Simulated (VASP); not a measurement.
# Core-hole spectrum of SrHI, part 2 of 5

Aim: an X-ray absorption edge of SrHI by the supercell core-hole method. The cell has space group P4/nmm. The start is a cell from a database of measured crystal structures.

VASP 6.6.1, plane waves and PAW; the level of theory is named at each step.

So far. Step 2 (Relaxation): At r2SCAN, with these data sets, the largest force is down to 0.0032 eV/Å.

## Step 3: Supercell without a hole

This step: LDA; plane waves and PAW (I, I, Sr_sv, H) (VASP 6.6.1).

System of this step: SrHI. Symmetry: P4/nmm, No. 129, tetragonal system. Conventional cell: a = 4.371 Å, b = 4.371 Å, c = 8.450 Å, α = 90.00°, β = 90.00°, γ = 90.00°. Nearest to I lie 6 Sr at 3.43 to 4.40 Å and 4 H at 3.52 Å. Nearest to Sr lie 4 H at 2.54 Å and 6 I at 3.43 to 4.40 Å and 8 Sr at 4.02 to 4.37 Å. H has 4 Sr at 2.54 Å nearest. Farther neighbours and most contacts between anions are not listed.

The cell without a hole gives, with ICORELEVEL = 1, the Kohn-Sham core levels of the initial state. It is a supercell, which puts a hole 8.4 Å from its nearest image.

The input, INCAR:

```
SYSTEM = SrHI
PREC = Accurate
ENCUT = 400
EDIFF = 1E-05
NELM = 100
ISMEAR = 0
SIGMA = 0.05
LREAL = Auto
ALGO = Fast
GGA = CA
NBANDS = 96
LWAVE = .FALSE.
LCHARG = .FALSE.
NCORE = 8
ICORELEVEL = 1
```

The input, POSCAR:

```
SrHI
1.0
    8.7420000000      0.0000000000      0.0000000000
    0.0000000000      8.7420000000      0.0000000000
    0.0000000000      0.0000000000      8.4500000000
I I Sr H
1 7 8 8
Direct
    0.0000000000      0.2500000000      0.6727859425
    0.0000000000      0.7500000000      0.6727859425
    0.5000000000      0.2500000000      0.6727859425
    0.5000000000      0.7500000000      0.6727859425
    0.2500000000      0.0000000000      0.3272140575
    0.2500000000      0.5000000000      0.3272140575
    0.7500000000      0.0000000000      0.3272140575
    0.7500000000      0.5000000000      0.3272140575
    0.0000000000      0.2500000000      0.1521436909
    0.0000000000      0.7500000000      0.1521436909
    0.5000000000      0.2500000000      0.1521436909
    0.5000000000      0.7500000000      0.1521436909
    0.2500000000      0.0000000000      0.8478563091
    0.2500000000      0.5000000000      0.8478563091
    0.7500000000      0.0000000000      0.8478563091
    0.7500000000      0.5000000000      0.8478563091
    0.0000000000      0.0000000000      0.0000000000
    0.0000000000      0.5000000000      0.0000000000
    0.5000000000      0.0000000000      0.0000000000
    0.5000000000      0.5000000000      0.0000000000
    0.2500000000      0.2500000000      0.0000000000
    0.2500000000      0.7500000000      0.0000000000
    0.7500000000      0.2500000000      0.0000000000
    0.7500000000      0.7500000000      0.0000000000
```

The input, KPOINTS:

```
Automatic mesh
0
Gamma
2 2 3
0 0 0
```

The projector-augmented-wave data sets are I, I, Sr_sv and H (PBE family, release 64).

Started as:

```console
> mpirun -np 8 vasp_std
```

The log of the run:

```text
[banner, memory and clock lines left out]
running    8 mpi-ranks, on    1 nodes
 distrk:  each k-point on    8 cores,    1 groups
 distr:  one band on    8 cores,    1 groups

 POSCAR found type information on POSCAR I I SrH
 POSCAR found :  4 types and      24 ions
 [... a notice as in an earlier step ...]

 [... a notice as in an earlier step ...]

 LDA part: xc-table for (Slater(with rela. corr.)+CA(PZ))
 , standard interpolation
 POSCAR, INCAR and KPOINTS ok, starting setup
 FFT: planning ... GRIDC
 FFT: planning ... GRID_SOFT
 FFT: planning ... GRID
 WAVECAR not read
 entering main loop
       N       E                     dE             d eps       ncg     rms          rms(c)
DAV:   1     0.826883984180E+03    0.82688E+03   -0.53685E+04  1152   0.105E+03
DAV:   2    -0.856313325426E+01   -0.83545E+03   -0.80199E+03  1400   0.261E+02
DAV:   3    -0.870460539138E+02   -0.78483E+02   -0.78092E+02  1488   0.659E+01
DAV:   4    -0.917708339357E+02   -0.47248E+01   -0.47126E+01  1840   0.162E+01
DAV:   5    -0.920561938285E+02   -0.28536E+00   -0.28531E+00  1752   0.284E+00    0.467E+01
RMM:   6    -0.882950890746E+02    0.37611E+01   -0.41661E+00  1311   0.338E+00    0.278E+01
RMM:   7    -0.873479191547E+02    0.94717E+00   -0.11517E+01  1642   0.509E+00    0.430E+00
RMM:   8    -0.873292626362E+02    0.18657E-01   -0.70596E-01  1819   0.166E+00    0.299E+00
RMM:   9    -0.872535576282E+02    0.75705E-01   -0.20530E-01  1820   0.797E-01    0.279E+00
RMM:  10    -0.872432142584E+02    0.10343E-01   -0.27061E-01  1597   0.893E-01    0.158E+00
RMM:  11    -0.872371247369E+02    0.60895E-02   -0.46907E-02  1765   0.430E-01    0.479E-01
RMM:  12    -0.872409516858E+02   -0.38269E-02   -0.33919E-02  1864   0.352E-01    0.780E-01
RMM:  13    -0.872395095510E+02    0.14421E-02   -0.14125E-02  1792   0.240E-01    0.212E-01
RMM:  14    -0.872399603235E+02   -0.45077E-03   -0.47532E-03  2088   0.120E-01    0.213E-01
RMM:  15    -0.872401231417E+02   -0.16282E-03   -0.15711E-03  2023   0.707E-02    0.202E-01
RMM:  16    -0.872401702654E+02   -0.47124E-04   -0.76410E-04  1974   0.673E-02    0.717E-02
RMM:  17    -0.872401981470E+02   -0.27882E-04   -0.37887E-04  1827   0.410E-02    0.429E-02
RMM:  18    -0.872402173557E+02   -0.19209E-04   -0.23355E-04  1678   0.278E-02    0.320E-02
RMM:  19    -0.872402302081E+02   -0.12852E-04   -0.11674E-04  1519   0.196E-02    0.396E-02
RMM:  20    -0.872402359361E+02   -0.57280E-05   -0.56465E-05  1332   0.151E-02
   1 F= -.87240236E+02 E0= -.87240236E+02  d E =-.778801E-18
```

Elapsed: 1.7 min, on 8 MPI ranks of Intel Xeon Platinum 8488C (Sapphire Rapids), shared host; peak memory 1.4 GiB.

From OUTCAR (step 3):

```text
  LATTYP: Found a simple tetragonal cell.
 ALAT       =     8.7420000000
 C/A-ratio  =     0.9665980325

 Subroutine GETGRP returns: Found  8 space group operations
 (whereof  2 operations were pure point group operations)

The static configuration has the point symmetry C_1h.
 The point group associated with its full space group is C_4v.

 Found      6 irreducible k-points:

   k-points           NKPTS =      6   k-points in BZ     NKDIM =      6   number of bands    NBANDS=     96

   dimension x,y,z NGX =    60 NGY =   60 NGZ =   56
   dimension x,y,z NGXF=   120 NGYF=  120 NGZF=  112

   ENCUT  =  400.0 eV  29.40 Ry    5.42 a.u.  14.26 14.26 13.78*2*pi/ulx,y,z

   NELECT =     144.0000    total number of electrons

 the core state eigenenergies are
   1-  1s -32967.8364  2s  -5086.0426  2p  -4563.4575  3s  -1019.7635  3p   -850.5081
       3d   -597.2437  4s   -172.1286  4p   -119.1196  4d    -41.9003
   2-  1s -32967.8364  2s  -5086.0426  2p  -4563.4575  3s  -1019.7635  3p   -850.5081
       3d   -597.2437  4s   -172.1286  4p   -119.1196  4d    -41.9003
   3-  1s -32967.8364  2s  -5086.0426  2p  -4563.4575  3s  -1019.7635  3p   -850.5081
       3d   -597.2437  4s   -172.1286  4p   -119.1196  4d    -41.9003
   4-  1s -32967.8364  2s  -5086.0427  2p  -4563.4575  3s  -1019.7635  3p   -850.5081
       3d   -597.2437  4s   -172.1286  4p   -119.1196  4d    -41.9003
   5-  1s -32967.8364  2s  -5086.0426  2p  -4563.4575  3s  -1019.7635  3p   -850.5081
       3d   -597.2437  4s   -172.1286  4p   -119.1196  4d    -41.9003
   6-  1s -32967.8364  2s  -5086.0426  2p  -4563.4575  3s  -1019.7635  3p   -850.5081
       3d   -597.2437  4s   -172.1286  4p   -119.1196  4d    -41.9003
   7-  1s -32967.8364  2s  -5086.0426  2p  -4563.4575  3s  -1019.7635  3p   -850.5081
       3d   -597.2437  4s   -172.1286  4p   -119.1196  4d    -41.9003
   8-  1s -32967.8364  2s  -5086.0426  2p  -4563.4575  3s  -1019.7635  3p   -850.5081
       3d   -597.2437  4s   -172.1286  4p   -119.1196  4d    -41.9003
   9-  1s -15926.6056  2s  -2149.1650  2p  -1908.5568  3s   -325.1714  3p   -247.5415
       3d   -119.4376
  10-  1s -15926.6055  2s  -2149.1649  2p  -1908.5567  3s   -325.1714  3p   -247.5415
       3d   -119.4375
  11-  1s -15926.6055  2s  -2149.1649  2p  -1908.5567  3s   -325.1714  3p   -247.5415
       3d   -119.4375
  12-  1s -15926.6055  2s  -2149.1649  2p  -1908.5567  3s   -325.1714  3p   -247.5415
       3d   -119.4375
  13-  1s -15926.6056  2s  -2149.1649  2p  -1908.5567  3s   -325.1714  3p   -247.5415
       3d   -119.4375
  14-  1s -15926.6056  2s  -2149.1649  2p  -1908.5567  3s   -325.1714  3p   -247.5415
       3d   -119.4375
  15-  1s -15926.6056  2s  -2149.1649  2p  -1908.5567  3s   -325.1714  3p   -247.5415
       3d   -119.4375
  16-  1s -15926.6056  2s  -2149.1649  2p  -1908.5567  3s   -325.1714  3p   -247.5415
       3d   -119.4375
  17-
  18-
  19-
  20-
  21-
  22-
  23-
  24-

 E-fermi :   1.8730

 k-point     1 :       0.0000    0.0000    0.0000
  band No.  band energies     occupation
    ...
     68       0.8722      2.00000
     69       1.2723      2.00000
     70       1.2723      2.00000
     71       1.2723      2.00000
     72       1.2723      2.00000
     73       4.6409      0.00000
     74       4.6409      0.00000
     75       5.0447      0.00000
     76       5.2195      0.00000
     77       5.4338      0.00000
    ...

 k-point     2 :       0.5000    0.0000    0.0000
  band No.  band energies     occupation
    ...
     68       0.8302      2.00000
     69       0.9295      2.00000
     70       0.9295      2.00000
     71       1.3258      2.00000
     72       1.3258      2.00000
     73       5.1081      0.00000
     74       5.1081      0.00000
     75       5.3096      0.00000
     76       5.3096      0.00000
     77       5.3096      0.00000
    ...

  Total      -13.6043319    -13.6043319     -9.3163954      0.0000000      0.0000000      0.0000000
  in kB      -33.7527752    -33.7527752    -23.1142700      0.0000000      0.0000000      0.0000000
  external PRESSURE =     -30.2066068 kB  Pullay stress =       0.0000000 kB

  energy-cutoff  :      400.00
  volume of cell :      645.77
      direct lattice vectors                 reciprocal lattice vectors
     8.742000000  0.000000000  0.000000000     0.114390300  0.000000000  0.000000000
     0.000000000  8.742000000  0.000000000     0.000000000  0.114390300  0.000000000
     0.000000000  0.000000000  8.450000000     0.000000000  0.000000000  0.118343195

 POSITION                                       TOTAL-FORCE (eV/Angst)
 -----------------------------------------------------------------------------------
      0.00000      2.18550      5.68504         0.000000      0.000000      0.145603
      0.00000      6.55650      5.68504         0.000000      0.000000      0.145606
      4.37100      2.18550      5.68504         0.000000      0.000000      0.145606
      4.37100      6.55650      5.68504         0.000000      0.000000      0.145540
      2.18550      0.00000      2.76496         0.000002     -0.000002     -0.145546
      2.18550      4.37100      2.76496         0.000002      0.000002     -0.145546
      6.55650      0.00000      2.76496        -0.000002     -0.000002     -0.145546
      6.55650      4.37100      2.76496        -0.000002      0.000002     -0.145546
      0.00000      2.18550      1.28561         0.000000      0.000000     -0.023475
      0.00000      6.55650      1.28561         0.000000      0.000000     -0.023413
      4.37100      2.18550      1.28561         0.000000      0.000000     -0.023413
      4.37100      6.55650      1.28561         0.000000      0.000000     -0.023463
      2.18550      0.00000      7.16439         0.000021     -0.000021      0.023383
      2.18550      4.37100      7.16439         0.000021      0.000021      0.023383
      6.55650      0.00000      7.16439        -0.000021     -0.000021      0.023383
      6.55650      4.37100      7.16439        -0.000021      0.000021      0.023383
      0.00000      0.00000      0.00000         0.000000      0.000009      0.000009
      0.00000      4.37100      0.00000         0.000000     -0.000009      0.000009
      4.37100      0.00000      0.00000         0.000000      0.000016      0.000007
      4.37100      4.37100      0.00000         0.000000     -0.000016      0.000007
      2.18550      2.18550      0.00000        -0.000009      0.000000      0.000009
      2.18550      6.55650      0.00000        -0.000016      0.000000      0.000007
      6.55650      2.18550      0.00000         0.000009      0.000000      0.000009
      6.55650      6.55650      0.00000         0.000016      0.000000      0.000007
 -----------------------------------------------------------------------------------
    total drift:                                0.000000      0.000000     -0.000289

  FREE ENERGIE OF THE ION-ELECTRON SYSTEM (eV)
  ---------------------------------------------------
  free  energy   TOTEN  =       -87.2402359361 eV

  energy  without entropy=      -87.2402359361  energy(sigma->0) =      -87.24023594

[... 6 further parts left out ...]
```

The PAW data sets were made with PBE, though LDA sets exist; this is a small mismatch.

This step gave:

```
free energy (TOTEN) : -87.2402 eV
Fermi energy        : 1.873 eV
pressure            : -3.021 GPa
```

[end of part 2 of 5]

[Lines on the potential files, build, host, timing and source positions are cut from VASP's logs without a mark.]

[Logs are printed without paths, hosts, clocks, repeated set-up lines and the standing remarks that a program may print on its own settings, such as how far it seeks lower states.]

[Hosts, paths, dates, database ids (printed as entryN), source tags and the programs' standing remarks are cut or masked in the printed files.]
